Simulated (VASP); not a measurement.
# Sn2Pt (Fm-3m) in VASP: further runs

The runs below take Sn2Pt through relaxation of the atoms, relaxation of cell and atoms, with r2SCAN.

Everything below comes from runs of VASP 6.6.1. Logs are shortened: lines on timing, memory, paths and dates and some standing lists are left out, and cuts for length are marked.

## Step 1: The cell of the first run

The structure is cubic, space group Fm-3m (No. 225). The conventional cell has a = 6.348 Å, b = 6.348 Å, c = 6.348 Å, α = 90.00°, β = 90.00°, γ = 90.00°. Within 3.6 Å of Sn (site symmetry -43m) lie 4 Pt at 2.75 Å and 6 Sn at 3.17 Å. Pt (site symmetry m-3m) has 8 Sn at 2.75 Å within 3.6 Å.

## Step 2: Relaxation of the atoms, r2SCAN

Input file POSCAR:

```
Sn2Pt
1.0
    0.0000000000      3.1738194800      3.1738194800
    3.1738194800      0.0000000000      3.1738194800
    3.1738194800      3.1738194800      0.0000000000
Sn Pt
2 1
Direct
    0.2500000000      0.2500000000      0.2500000000
    0.7500000000      0.7500000000      0.7500000000
    0.0000000000      0.0000000000      0.0000000000
```

Input file INCAR.step1:

```
ALGO = Normal
EDIFF = 1E-4
ENCUT = 520
GGA = PE
ISMEAR = -1
LASPH = T
LCHARG = F
LREAL = F
LWAVE = T
NELM = 100
PREC = Accurate
SIGMA = 0.1
```

Input file INCAR.step2:

```
ALGO = Normal
EDIFF = 1E-6
EDIFFG = -0.01
ENCUT = 520
IBRION = 2
ISIF = 2
ISMEAR = -1
ISTART = 1
LASPH = T
LCHARG = F
LMIXTAU = T
LREAL = F
LWAVE = F
METAGGA = R2SCAN
NELM = 100
NSW = 50
PREC = Accurate
SIGMA = 0.1
```

Input file KPOINTS:

```
k-points
0
Gamma
  9 9 9
```

Potentials or basis: VASP PAW PBE potentials, release 64 (Sn_d, Pt).

Started as:

```console
> cat potpaw_PBE.64/Sn_d/POTCAR potpaw_PBE.64/Pt/POTCAR > POTCAR
> cp INCAR.step1 INCAR
> mpirun -np 1 vasp_std > vasp.out
> cp INCAR.step2 INCAR
> mpirun -np 1 vasp_std > vasp.out
```

OUTCAR:

```text
EDIFF = 1E-6
   EDIFFG = -0.01
   ENCUT = 520
   IBRION = 2
   ISIF = 2
   ISMEAR = -1
   ISTART = 1
   LASPH = T
   LREAL = F
   METAGGA = R2SCAN
   NELM = 100
   NSW = 50
   PREC = Accurate

 ion  position               nearest neighbor table
   1  0.250  0.250  0.250-   3 2.75   3 2.75   3 2.75   3 2.75   2 3.17   2 3.17   2 3.17   2 3.17
                             2 3.17   2 3.17
   2  0.750  0.750  0.750-   3 2.75   3 2.75   3 2.75   3 2.75   1 3.17   1 3.17   1 3.17   1 3.17
                             1 3.17   1 3.17
   3  0.000  0.000  0.000-   2 2.75   2 2.75   2 2.75   1 2.75   2 2.75   1 2.75   1 2.75   1 2.75

  LATTYP: Found a face centered cubic cell.
 ALAT       =     6.3476389600

  Lattice vectors:

 A1 = (   0.0000000000,   3.1738194800,   3.1738194800)
 A2 = (   3.1738194800,   0.0000000000,   3.1738194800)
 A3 = (   3.1738194800,   3.1738194800,   0.0000000000)

Analysis of symmetry for initial positions (statically):
=====================================================================
 Subroutine PRICEL returns:
 Original cell was already a primitive cell.

 Routine SETGRP: Setting up the symmetry group for a
 face centered cubic supercell.

 Subroutine GETGRP returns: Found 48 space group operations
 (whereof 48 operations were pure point group operations)
 out of a pool of 48 trial point group operations.

The static configuration has the point symmetry O_h .

Analysis of symmetry for dynamics (positions and initial velocities):
=====================================================================
 Subroutine PRICEL returns:
 Original cell was already a primitive cell.

 Routine SETGRP: Setting up the symmetry group for a
 face centered cubic supercell.

 Subroutine GETGRP returns: Found 48 space group operations
 (whereof 48 operations were pure point group operations)
 out of a pool of 48 trial point group operations.

The dynamic configuration has the point symmetry O_h .

 Subroutine INISYM returns: Found 48 space group operations
 (whereof 48 operations are pure point group operations),
 and found     1 'primitive' translations

----------------------------------------------------------------------------------------

                                     Primitive cell

  volume of cell :      63.9406

  direct lattice vectors                    reciprocal lattice vectors
     0.000000000  3.173819480  3.173819480    -0.157538891  0.157538891  0.157538891
     3.173819480  0.000000000  3.173819480     0.157538891 -0.157538891  0.157538891
     3.173819480  3.173819480  0.000000000     0.157538891  0.157538891 -0.157538891

  length of vectors
     4.488458553  4.488458553  4.488458553     0.272865363  0.272865363  0.272865363

  position of ions in fractional coordinates (direct lattice)
     0.250000000  0.250000000  0.250000000
     0.750000000  0.750000000  0.750000000
     0.000000000  0.000000000  0.000000000

  ion indices of the primitive-cell ions
   primitive index   ion index
                 1           1
                 2           2
                 3           3

----------------------------------------------------------------------------------------

 KPOINTS: k-points

Automatic generation of k-mesh.
 Grid dimensions read from file:
 generate k-points for:    9    9    9

 Generating k-lattice:

  Cartesian coordinates                     Fractional coordinates (reciprocal lattice)
    -0.017504321  0.017504321  0.017504321     0.111111111  0.000000000  0.000000000
     0.017504321 -0.017504321  0.017504321     0.000000000  0.111111111  0.000000000
     0.017504321  0.017504321 -0.017504321     0.000000000  0.000000000  0.111111111

  Length of vectors
     0.030318374  0.030318374  0.030318374

  Shift w.r.t. Gamma in fractional coordinates (k-lattice)
     0.000000000  0.000000000  0.000000000

 Subroutine IBZKPT returns following result:
 ===========================================

 Found     35 irreducible k-points:

 Following reciprocal coordinates:
            Coordinates               Weight
  0.000000  0.000000  0.000000      1.000000
  0.111111  0.000000  0.000000      8.000000
  0.222222  0.000000  0.000000      8.000000
  0.333333  0.000000  0.000000      8.000000
  0.444444  0.000000  0.000000      8.000000
  0.111111  0.111111  0.000000      6.000000
[... 16 lines left out ...]
 -0.333333  0.333333  0.000000     12.000000
  0.444444  0.444444  0.000000      6.000000
 [... further k-points ...]
   k-points           NKPTS =     35   k-points in BZ     NKDIM =     35   number of bands    NBANDS=     23
   number of dos      NEDOS =    301   number of ions     NIONS =      3
   total plane-waves  NPLWV =  46656
   dimension x,y,z NGX =    36 NGY =   36 NGZ =   36
   dimension x,y,z NGXF=    72 NGYF=   72 NGZF=   72
   ions per type =               2   1
   NGX,Y,Z   is equivalent  to a cutoff of  13.33, 13.33, 13.33 a.u.
   NGXF,Y,Z  is equivalent  to a cutoff of  26.67, 26.67, 26.67 a.u.
 SYSTEM =  unknown system
   PREC   = accura    normal or accurate (medium, high low for compatibility)
   ISTART =      1    job   : 0-new  1-cont  2-samecut
   ICHARG =      0    charge: 1-file 2-atom 10-const
   ISPIN  =      1    spin polarized calculation?
   LNONCOLLINEAR =      F non collinear calculations
   LSORBIT =      F    spin-orbit coupling
   LASPH  =      T    aspherical Exc in radial PAW
   ENCUT  =  520.0 eV  38.22 Ry    6.18 a.u.   8.35  8.35  8.35*2*pi/ulx,y,z
   NELM   =    100;   NELMIN=  2; NELMDL=  0     # of ELM steps
   EDIFF  = 0.1E-05   stopping-criterion for ELM
   LREAL  =      F    real-space projection
   EDIFFG = -.1E-01   stopping-criterion for IOM
   NSW    =     50    number of steps for IOM
   IBRION =      2    ionic relax: 0-MD 1-quasi-New 2-CG
   NFREE  =      1    steps in history (QN), initial steepest desc. (CG)
   ISIF   =      2    stress and relaxation
   ISYM   =      2    0-nonsym 1-usesym 2-fastsym
   POTIM  = 0.5000    time-step for ionic-motion
   TEBEG  =    0.0;   TEEND  =   0.0 temperature during run
   PSTRESS=    0.0 pullay stress
   NELECT =      38.0000    total number of electrons
   NUPDOWN=      -1.0000    fix difference up-down
   EMIN   =  10.00;   EMAX   =-10.00  energy-range for DOS
   EFERMI =   0.00;   METHOD = LEGACY
   ISMEAR =    -1;   SIGMA  =   0.10  broadening in eV -4-tet -1-fermi 0-gaus
   EFERMI_NEDOS =   21; number of points for ismear=-14 and -15
   IALGO  =     38    algorithm
   IMIX   =      4    mixing-type and parameters
     AMIX     =   0.40;   BMIX     =  1.00
     AMIX_MAG =   1.60;   BMIX_MAG =  1.00
  volume/ion in A,a.u.               =      21.31       143.83
  Fermi-wavevector in a.u.,A,eV,Ry     =   1.376397  2.601014 25.775822  1.894470
  Thomas-Fermi vector in A             =   2.501646
   LORBIT       =      0    0 simple, 1 ext, 2 COOP (PROOUT), +10 PAW based schemes
   METAGGA = R2SCAN    functional components
   LHFCALC =     F    Hartree Fock is set to
   AEXX    =    0.0000 exact exchange contribution
   IVDW    =     0    specifies the selected vdW correction
   LEPSILON=     F    determine dielectric tensor
   LRPA    =     F    only Hartree local field effects (RPA)
 conjugate gradient relaxation of ions
 non-spin polarized calculation
  energy-cutoff  :      520.00
  volume of cell :       63.94
 maximum number of plane-waves:      1759
 NGX is ok and might be reduce to    36
   NGX = 17   NGY = 17   NGZ = 17

 number of electron      38.0000002 magnetization

 Free energy of the ion-electron system (eV)
  ---------------------------------------------------
  ext. energy  EPLUGINS =         0.00000000
  ---------------------------------------------------
  free energy    TOTEN  =      -102.23543504 eV

  energy without entropy =     -102.20909732  energy(sigma->0) =     -102.22226618

 E-fermi :  10.1762     XC(G=0): -12.2969

 val. band max:       10.0901185325   @ k =   0.2222   0.1111   0.0000
 cond. band min:      10.3258195196   @ k =   0.4444   0.3333   0.1111
 fundamental gap:      0.2357009871
 Fermi energy:        10.1761639817

 k-point     1 :       0.0000    0.0000    0.0000
  band No.  band energies     occupation
      1     -12.6718      2.00000
      2     -12.6718      2.00000
      3     -12.5519      2.00000
      4     -12.5518      2.00000
      5     -12.5518      2.00000
      6     -12.3768      2.00000
[... 15 lines left out ...]
     22      12.9642      0.00000
     23      12.9642      0.00000

 k-point     2 :       0.1111    0.0000    0.0000
  band No.  band energies     occupation
      1     -12.6589      2.00000
      2     -12.6589      2.00000
      3     -12.5500      2.00000
      4     -12.5463      2.00000
      5     -12.5463      2.00000
      6     -12.3817      2.00000
[... 15 lines left out ...]
     22      13.4353      0.00000
     23      13.4499      0.00000

 k-point     3 :       0.2222    0.0000    0.0000
  band No.  band energies     occupation
      1     -12.6216      2.00000
      2     -12.6216      2.00000
      3     -12.5418      2.00000
      4     -12.5304      2.00000
      5     -12.5304      2.00000
      6     -12.3959      2.00000
[... 15 lines left out ...]
     22      13.3859      0.00000
     23      13.3860      0.00000
[... 495 lines left out ...]
 k-point    23 :      -0.3333    0.3333    0.0000
  band No.  band energies     occupation
      1     -12.5611      2.00000
      2     -12.5517      2.00000
      3     -12.5295      2.00000
      4     -12.4919      2.00000
      5     -12.4783      2.00000
      6     -12.4397      2.00000
[... 15 lines left out ...]
     22      14.8036      0.00000
     23      15.0634      0.00000

 k-point    24 :       0.4444    0.4444    0.0000
  band No.  band energies     occupation
      1     -12.6488      2.00000
      2     -12.5899      2.00000
      3     -12.5207      2.00000
      4     -12.4643      2.00000
      5     -12.4642      2.00000
      6     -12.4501      2.00000
[... 15 lines left out ...]
     22      17.6931      0.00000
     23      17.6931      0.00000

 [... further k-points ...]

------------------------ aborting loop because EDIFF is reached ----------------------------------------

  FORCE on cell =-STRESS in cart. coord.  units (eV):
  Direction    XX          YY          ZZ          XY          YZ          ZX
  --------------------------------------------------------------------------------------
  -------------------------------------------------------------------------------------
  Total        3.1097785      3.1097785      3.1097785      0.0000000      0.0000000      0.0000000
  in kB       77.9225894     77.9225894     77.9225894      0.0000000      0.0000000      0.0000000
  external PRESSURE =      77.9225894 kB  Pullay stress =       0.0000000 kB

 VOLUME and BASIS-vectors are now :
 -----------------------------------------------------------------------------
  energy-cutoff  :      520.00
  volume of cell :       63.94
      direct lattice vectors                 reciprocal lattice vectors
     0.000000000  3.173819480  3.173819480    -0.157538891  0.157538891  0.157538891
     3.173819480  0.000000000  3.173819480     0.157538891 -0.157538891  0.157538891
     3.173819480  3.173819480  0.000000000     0.157538891  0.157538891 -0.157538891

 POSITION                                       TOTAL-FORCE (eV/Angst)
 -----------------------------------------------------------------------------------
      1.58691      1.58691      1.58691         0.000000      0.000000      0.000000
      4.76073      4.76073      4.76073        -0.000000     -0.000000     -0.000000
      0.00000      0.00000      0.00000         0.000000      0.000000      0.000000
 -----------------------------------------------------------------------------------
    total drift:                                0.000000      0.000000      0.000000

  FREE ENERGIE OF THE ION-ELECTRON SYSTEM (eV)
  ---------------------------------------------------
  free  energy   TOTEN  =      -102.2354350422 eV

  energy  without entropy=     -102.2090973221  energy(sigma->0) =     -102.22226618

 reached required accuracy - stopping structural energy minimisation
```

Run time: 2.5 min. Hardware: 1 thread of Intel Xeon Platinum 8375C at 2.90GHz (Ice Lake), shared host; peak memory 0.24 GiB.

Results:

| Quantity | Value |
| --- | --- |
| Free energy | -102.2354 eV |
| Pressure after relaxing | 7.8 GPa |
| Band gap on the k mesh | zero (bands 19 and 20 overlap by 3.49 eV) |

Final structure:
```
Sn Pt
1.0
     0.00000    3.17382    3.17382
     3.17382    0.00000    3.17382
     3.17382    3.17382    0.00000
Sn Pt
2 1
Direct
  0.25000 0.25000 0.25000
  0.75000 0.75000 0.75000
  0.00000 0.00000 0.00000
```

Caveat: the relaxation stopped at its first step, so nothing moved; the PAW data sets were made with another functional, which shifts forces and pressure a little; spin-orbit coupling is left out, which moves the levels of the heavy elements.

## Step 3: Relaxation of the atoms, r2SCAN

This run uses another cell than the first one, of 21.77 Å³/atom.

Input file POSCAR:

```
Sn2Pt
1.0
    0.0000000000      3.1961710600      3.1961710600
    3.1961710600      0.0000000000      3.1961710600
    3.1961710600      3.1961710600      0.0000000000
Sn Pt
2 1
Direct
    0.2500000000      0.2500000000      0.2500000000
    0.7500000000      0.7500000000      0.7500000000
    0.0000000000      0.0000000000      0.0000000000
```

Input file INCAR.step1:

```
ALGO = Normal
EDIFF = 1E-4
ENCUT = 520
GGA = PE
ISMEAR = -1
LASPH = True
LCHARG = False
LREAL = False
LWAVE = True
NELM = 80
PREC = Accurate
SIGMA = 0.1
```

Input file INCAR.step2:

```
ALGO = Normal
EDIFF = 1E-7
EDIFFG = -0.01
ENCUT = 520
IBRION = 2
ISIF = 2
ISMEAR = -1
ISTART = 1
LASPH = True
LCHARG = False
LMIXTAU = True
LREAL = False
LWAVE = False
METAGGA = R2SCAN
NELM = 80
NSW = 50
PREC = Accurate
SIGMA = 0.1
```

KPOINTS is that of step 2.

Potentials or basis: VASP PAW PBE potentials, release 64 (Sn_d, Pt).

Started as:

```console
> cat potpaw_PBE.64/Sn_d/POTCAR potpaw_PBE.64/Pt/POTCAR > POTCAR
> cp INCAR.step1 INCAR
> mpirun -np 1 vasp_std > vasp.out
> cp INCAR.step2 INCAR
> mpirun -np 1 vasp_std > vasp.out
```

Run time: 3.1 min. Hardware: 1 thread of Intel Xeon Platinum 8375C at 2.90GHz (Ice Lake), shared host; peak memory 0.24 GiB.

Results (log left out):

```yaml
Free_energy: -102.2897 eV
Pressure_after_relaxing: 4.9 GPa
Band_gap_on_the_k_mesh: zero (bands 19 and 20 overlap by 3.40 eV)
```

Final structure:
```yaml
crystal:
  lattice:
    - [0.00000, 3.19617, 3.19617]
    - [3.19617, 0.00000, 3.19617]
    - [3.19617, 3.19617, 0.00000]
  atoms:
    - { symbol: Sn, position: [0.25000, 0.25000, 0.25000] }
    - { symbol: Sn, position: [0.75000, 0.75000, 0.75000] }
    - { symbol: Pt, position: [0.00000, 0.00000, 0.00000] }
```

Levels at points of the mesh, in eV from the Fermi level:
```tsv
k point	band 15	band 16	band 17	band 18	band 19	band 20	band 21	band 22	band 23
(0.00, 0.00, 0.00)	-4.02	-4.02	-2.69	2.53	2.53	2.53	2.78	2.78	2.78
```

Caveat: the relaxation stopped at its first step, so nothing moved; the PAW data sets were made with another functional, which shifts forces and pressure a little; spin-orbit coupling is left out, which moves the levels of the heavy elements.

(Continued in part 2 of 2.)

The gap in the log of VASP goes by the Fermi energy; the results here count the filled bands.